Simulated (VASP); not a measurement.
# ThGeO4 (I4_1/amd) in VASP: single point with PBEsol

Aim: the single point of ThGeO4 with PBEsol.

Program: VASP 6.6.1. These are calculated values, not measurements. Logs are shortened: lines on timing, memory, paths and dates and some standing lists are left out, and cuts for length are marked.

**1. The cell of the first run**

It takes space group I4_1/amd (No. 141, tetragonal). Conventional cell: a = 7.324 Å, b = 7.324 Å, c = 6.569 Å, α = 90.00°, β = 90.00°, γ = 90.00°. Within 3.1 Å of Th (site symmetry -4m2) lie 8 O at 2.38 to 2.49 Å. Ge (site symmetry -4m2) has 4 O at 1.78 Å within 2.4 Å. Within 2.5 Å of O (site symmetry m) lie 1 Ge at 1.78 Å and 2 Th at 2.38 to 2.49 Å.

**2. Single point, PBEsol (14.68 Å³/atom)**

Contents of INCAR:

```
SYSTEM = ThGeO4
  PREC = Accurate
  ENCUT = 520
  EDIFF = 1E-6
  ISMEAR = 0
  SIGMA = 0.02
  LREAL = .FALSE.
  LASPH = .TRUE.
  NELM = 100
  ALGO = Normal
  ISIF = 2
  LWAVE = .FALSE.
  LCHARG = .FALSE.
  GGA = PS
  NBANDS = 62
```

Contents of KPOINTS:

```
regular mesh
0
G
  8 8 8
  0 0 0
```

Contents of POSCAR:

```
ThGeO4
1.0
   -3.6618746380      3.6618746380      3.2844011967
    3.6618746380     -3.6618746380      3.2844011967
    3.6618746380      3.6618746380     -3.2844011967
Th Ge O
2 2 8
Direct
    0.0000000000      0.0000000000      0.0000000000
    0.7500000000      0.2500000000      0.5000000000
    0.5000000000      0.5000000000      0.0000000000
    0.2500000000      0.7500000000      0.5000000000
    0.5011360320      0.3200476539      0.1810883781
    0.0700476539      0.3889592759      0.3189116219
    0.1389592759      0.3200476539      0.8189116219
    0.0700476539      0.7511360320      0.6810883781
    0.2488639680      0.9299523461      0.3189116219
    0.6799523461      0.4988639680      0.8189116219
    0.6110407241      0.9299523461      0.6810883781
    0.6799523461      0.8610407241      0.1810883781
```

Potentials or basis: VASP PAW PBE potentials, release 64 (Th, Ge_d, O).

The run is started by

```sh
cat potpaw_PBE.64/Th/POTCAR potpaw_PBE.64/Ge_d/POTCAR potpaw_PBE.64/O/POTCAR > POTCAR
mpirun -np 1 vasp_std > vasp.out
```

OUTCAR:

```text
SYSTEM = ThGeO4
   PREC = Accurate
   ENCUT = 520
   EDIFF = 1E-6
   ISMEAR = 0
   LREAL = .FALSE.
   LASPH = .TRUE.
   NELM = 100
   ISIF = 2
   GGA = PS

 ion  position               nearest neighbor table
   1  0.000  0.000  0.000-   8 2.38   9 2.38   6 2.38  11 2.38   5 2.49  10 2.49  12 2.49   7 2.49
                             3 3.28   3 3.28
   2  0.750  0.250  0.500-   5 2.38  10 2.38   7 2.38  12 2.38   8 2.49   9 2.49   6 2.49  11 2.49
                             4 3.28   4 3.28
   3  0.500  0.500  0.000-   7 1.78  12 1.78  10 1.78   5 1.78   1 3.28   1 3.28
   4  0.250  0.750  0.500-   6 1.78  11 1.78   9 1.78   8 1.78   2 3.28   2 3.28
   5  0.501  0.320  0.181-   3 1.78   2 2.38   1 2.49
   6  0.070  0.389  0.319-   4 1.78   1 2.38   2 2.49
   7  0.139  0.320  0.819-   3 1.78   2 2.38   1 2.49
   8  0.070  0.751  0.681-   4 1.78   1 2.38   2 2.49
   9  0.249  0.930  0.319-   4 1.78   1 2.38   2 2.49
  10  0.680  0.499  0.819-   3 1.78   2 2.38   1 2.49
  11  0.611  0.930  0.681-   4 1.78   1 2.38   2 2.49
  12  0.680  0.861  0.181-   3 1.78   2 2.38   1 2.49

  LATTYP: Found a body centered tetragonal cell.
 ALAT       =     7.3237492760
 C/A-ratio  =     0.8969179782

  Lattice vectors:

 A1 = (  -3.6618746380,   3.6618746380,   3.2844011967)
 A2 = (   3.6618746380,  -3.6618746380,   3.2844011967)
 A3 = (   3.6618746380,   3.6618746380,  -3.2844011967)

Analysis of symmetry for initial positions (statically):
=====================================================================
 Subroutine PRICEL returns:
 Original cell was already a primitive cell.

 Routine SETGRP: Setting up the symmetry group for a
 body centered tetragonal supercell.

 Subroutine GETGRP returns: Found 16 space group operations
 (whereof  8 operations were pure point group operations)
 out of a pool of 16 trial point group operations.

The static configuration has the point symmetry D_2d.
 The point group associated with its full space group is D_4h.

Analysis of symmetry for dynamics (positions and initial velocities):
=====================================================================
 Subroutine PRICEL returns:
 Original cell was already a primitive cell.

 Routine SETGRP: Setting up the symmetry group for a
 body centered tetragonal supercell.

 Subroutine GETGRP returns: Found 16 space group operations
 (whereof  8 operations were pure point group operations)
 out of a pool of 16 trial point group operations.

The dynamic configuration has the point symmetry D_2d.
 The point group associated with its full space group is D_4h.

 Subroutine INISYM returns: Found 16 space group operations
 (whereof  8 operations are pure point group operations),
 and found     1 'primitive' translations

----------------------------------------------------------------------------------------

                                     Primitive cell

  volume of cell :     176.1664

  direct lattice vectors                    reciprocal lattice vectors
    -3.661874638  3.661874638  3.284401197     0.000000000  0.136542086  0.152234751
     3.661874638 -3.661874638  3.284401197     0.136542086  0.000000000  0.152234751
     3.661874638  3.661874638 -3.284401197     0.136542086  0.136542086  0.000000000

  length of vectors
     6.132368462  6.132368462  6.132368462     0.204497337  0.204497337  0.193099669

  position of ions in fractional coordinates (direct lattice)
     0.000000000  0.000000000  0.000000000
     0.750000000  0.250000000  0.500000000
     0.500000000  0.500000000  0.000000000
     0.250000000  0.750000000  0.500000000
     0.501136032  0.320047654  0.181088378
     0.070047654  0.388959276  0.318911622
     0.138959276  0.320047654  0.818911622
     0.070047654  0.751136032  0.681088378
     0.248863968  0.929952346  0.318911622
     0.679952346  0.498863968  0.818911622
     0.611040724  0.929952346  0.681088378
     0.679952346  0.861040724  0.181088378

  ion indices of the primitive-cell ions
   primitive index   ion index
                 1           1
                 2           2
                 3           3
                 4           4
                 5           5
                 6           6
                 7           7
                 8           8
                 9           9
                10          10
                11          11
                12          12

----------------------------------------------------------------------------------------

 KPOINTS: regular mesh

Automatic generation of k-mesh.
 Grid dimensions read from file:
 generate k-points for:    8    8    8

 Generating k-lattice:

  Cartesian coordinates                     Fractional coordinates (reciprocal lattice)
     0.000000000  0.017067761  0.019029344     0.125000000 -0.000000000  0.000000000
     0.017067761  0.000000000  0.019029344    -0.000000000  0.125000000  0.000000000
     0.017067761  0.017067761  0.000000000     0.000000000  0.000000000  0.125000000

  Length of vectors
     0.025562167  0.025562167  0.024137459

  Shift w.r.t. Gamma in fractional coordinates (k-lattice)
     0.000000000  0.000000000  0.000000000

 Subroutine IBZKPT returns following result:
 ===========================================

 Found     59 irreducible k-points:

 Following reciprocal coordinates:
            Coordinates               Weight
  0.000000  0.000000  0.000000      1.000000
  0.125000  0.000000  0.000000      8.000000
  0.250000  0.000000  0.000000      8.000000
  0.375000  0.000000 -0.000000      8.000000
  0.500000  0.000000  0.000000      4.000000
  0.125000  0.125000  0.000000      8.000000
[... 16 lines left out ...]
  0.250000  0.125000  0.125000     16.000000
  0.375000  0.125000  0.125000      8.000000
 [... further k-points ...]
   k-points           NKPTS =     59   k-points in BZ     NKDIM =     59   number of bands    NBANDS=     62
   number of dos      NEDOS =    301   number of ions     NIONS =     12
   total plane-waves  NPLWV = 110592
   dimension x,y,z NGX =    48 NGY =   48 NGZ =   48
   dimension x,y,z NGXF=    96 NGYF=   96 NGZF=   96
   ions per type =               2   2   8
   NGX,Y,Z   is equivalent  to a cutoff of  13.01, 13.01, 13.01 a.u.
   NGXF,Y,Z  is equivalent  to a cutoff of  26.03, 26.03, 26.03 a.u.
 SYSTEM =  ThGeO4
   PREC   = accura    normal or accurate (medium, high low for compatibility)
   ISTART =      0    job   : 0-new  1-cont  2-samecut
   ICHARG =      2    charge: 1-file 2-atom 10-const
   ISPIN  =      1    spin polarized calculation?
   LNONCOLLINEAR =      F non collinear calculations
   LSORBIT =      F    spin-orbit coupling
   LASPH  =      T    aspherical Exc in radial PAW
   ENCUT  =  520.0 eV  38.22 Ry    6.18 a.u.  11.40 11.40 11.40*2*pi/ulx,y,z
   NELM   =    100;   NELMIN=  2; NELMDL= -5     # of ELM steps
   EDIFF  = 0.1E-05   stopping-criterion for ELM
   LREAL  =      F    real-space projection
   EDIFFG = 0.1E-04   stopping-criterion for IOM
   NSW    =      0    number of steps for IOM
   IBRION =     -1    ionic relax: 0-MD 1-quasi-New 2-CG
   NFREE  =      0    steps in history (QN), initial steepest desc. (CG)
   ISIF   =      2    stress and relaxation
   ISYM   =      2    0-nonsym 1-usesym 2-fastsym
   POTIM  = 0.5000    time-step for ionic-motion
   TEBEG  =    0.0;   TEEND  =   0.0 temperature during run
   PSTRESS=    0.0 pullay stress
   NELECT =     100.0000    total number of electrons
   NUPDOWN=      -1.0000    fix difference up-down
   EMIN   =  10.00;   EMAX   =-10.00  energy-range for DOS
   EFERMI =   0.00;   METHOD = LEGACY
   ISMEAR =     0;   SIGMA  =   0.02  broadening in eV -4-tet -1-fermi 0-gaus
   EFERMI_NEDOS =   21; number of points for ismear=-14 and -15
   IALGO  =     38    algorithm
   IMIX   =      4    mixing-type and parameters
     AMIX     =   0.40;   BMIX     =  1.00
     AMIX_MAG =   1.60;   BMIX_MAG =  1.00
  volume/ion in A,a.u.               =      14.68        99.07
  Fermi-wavevector in a.u.,A,eV,Ry     =   1.355503  2.561529 24.999183  1.837388
  Thomas-Fermi vector in A             =   2.482585
   LORBIT       =      0    0 simple, 1 ext, 2 COOP (PROOUT), +10 PAW based schemes
   GGA     = PS    functional components
   LHFCALC =     F    Hartree Fock is set to
   AEXX    =    0.0000 exact exchange contribution
   IVDW    =     0    specifies the selected vdW correction
   LEPSILON=     F    determine dielectric tensor
   LRPA    =     F    only Hartree local field effects (RPA)
 non-spin polarized calculation
 Gauss-broadening in eV      SIGMA  =   0.02
  energy-cutoff  :      520.00
  volume of cell :      176.17
 maximum number of plane-waves:      4779
 NGX is ok and might be reduce to    48
   NGX = 23   NGY = 23   NGZ = 23

 number of electron     100.0000003 magnetization

 Free energy of the ion-electron system (eV)
  ---------------------------------------------------
  ext. energy  EPLUGINS =         0.00000000
  ---------------------------------------------------
  free energy    TOTEN  =      -101.73715742 eV

  energy without entropy =     -101.73715742  energy(sigma->0) =     -101.73715742

 E-fermi :   2.5853     XC(G=0): -10.4731

 val. band max:        2.4006211581   @ k =   0.5000   0.5000   0.5000
 cond. band min:       6.2216265176   @ k =   0.0000   0.0000   0.0000
 fundamental gap:      3.8210053595
 Fermi energy:         2.5853474512

 k-point     1 :       0.0000    0.0000    0.0000
  band No.  band energies     occupation
      1     -34.1813      2.00000
      2     -34.1218      2.00000
      3     -20.7254      2.00000
      4     -20.7254      2.00000
      5     -20.7237      2.00000
      6     -20.7237      2.00000
[... 54 lines left out ...]
     61       8.5289      0.00000
     62       8.5487      0.00000

 k-point     2 :       0.1250    0.0000    0.0000
  band No.  band energies     occupation
      1     -34.1796      2.00000
      2     -34.1235      2.00000
      3     -20.7262      2.00000
      4     -20.7258      2.00000
      5     -20.7230      2.00000
      6     -20.7229      2.00000
[... 1429 lines left out ...]
      6     -20.7215      2.00000
[... 54 lines left out ...]
     61       8.4342      0.00000
     62       8.4552      0.00000

 [... further k-points ...]
[... 5 lines left out ...]
  --------------------------------------------------------------------------------------
  -------------------------------------------------------------------------------------
  Total       -4.8388222     -4.8388222     -4.7401578      0.0000000      0.0000000      0.0000000
  in kB      -44.0075418    -44.0075418    -43.1102206      0.0000000      0.0000000      0.0000000
  external PRESSURE =     -43.7084347 kB  Pullay stress =       0.0000000 kB

 VOLUME and BASIS-vectors are now :
 -----------------------------------------------------------------------------
  energy-cutoff  :      520.00
  volume of cell :      176.17
      direct lattice vectors                 reciprocal lattice vectors
    -3.661874638  3.661874638  3.284401197     0.000000000  0.136542086  0.152234751
     3.661874638 -3.661874638  3.284401197     0.136542086  0.000000000  0.152234751
     3.661874638  3.661874638 -3.284401197     0.136542086  0.136542086  0.000000000

 POSITION                                       TOTAL-FORCE (eV/Angst)
 -----------------------------------------------------------------------------------
      0.00000      0.00000      0.00000        -0.000000      0.000000     -0.000000
      0.00000      3.66187      1.64220         0.000000      0.000000     -0.000000
      0.00000      0.00000      3.28440        -0.000000      0.000000     -0.000000
      3.66187      0.00000      1.64220         0.000000      0.000000     -0.000000
      0.00000      1.32625      2.10233        -0.000000     -0.010095      0.017053
      2.33563     -0.00000      0.46013         0.010095     -0.000000      0.017053
      3.66187      2.33563     -1.18207        -0.000000      0.010095      0.017053
      4.98812      0.00000      0.46013        -0.010095      0.000000      0.017053
      3.66187     -1.32625      2.82427         0.000000      0.010095     -0.017053
      2.33563      3.66187      1.18207         0.010095      0.000000     -0.017053
      3.66187      1.32625      2.82427         0.000000     -0.010095     -0.017053
      1.32625      0.00000      4.46647        -0.010095      0.000000     -0.017053
 -----------------------------------------------------------------------------------
    total drift:                               -0.000000     -0.000000      0.000000

  FREE ENERGIE OF THE ION-ELECTRON SYSTEM (eV)
  ---------------------------------------------------
  free  energy   TOTEN  =      -101.7371574188 eV

  energy  without entropy=     -101.7371574188  energy(sigma->0) =     -101.73715742
```

It took 16 min on 1 thread of Intel Xeon Platinum 8259CL at 2.50GHz (Skylake/Cascade Lake), shared host; peak memory 0.71 GiB.

What came out:

```
Free energy            : -101.7372 eV
Pressure               : -4.4 GPa
Largest force          : 0.020 eV/Å
Band gap on the k mesh : 3.82 eV (least direct gap 3.96 eV)
```

Forces on the atoms (eV/Å):
```
Th   0.000  0.000  0.000
Th   0.000  0.000  0.000
Ge   0.000  0.000  0.000
Ge   0.000  0.000  0.000
O    0.000 -0.010  0.017
O    0.010  0.000  0.017
O    0.000  0.010  0.017
O   -0.010  0.000  0.017
O    0.000  0.010 -0.017
O    0.010  0.000 -0.017
O    0.000 -0.010 -0.017
O   -0.010  0.000 -0.017
```

Caveat: the cell stands under tension; the PAW data sets were made with another functional, which shifts forces and pressure a little; spin-orbit coupling is left out, which moves the levels of the heavy elements.
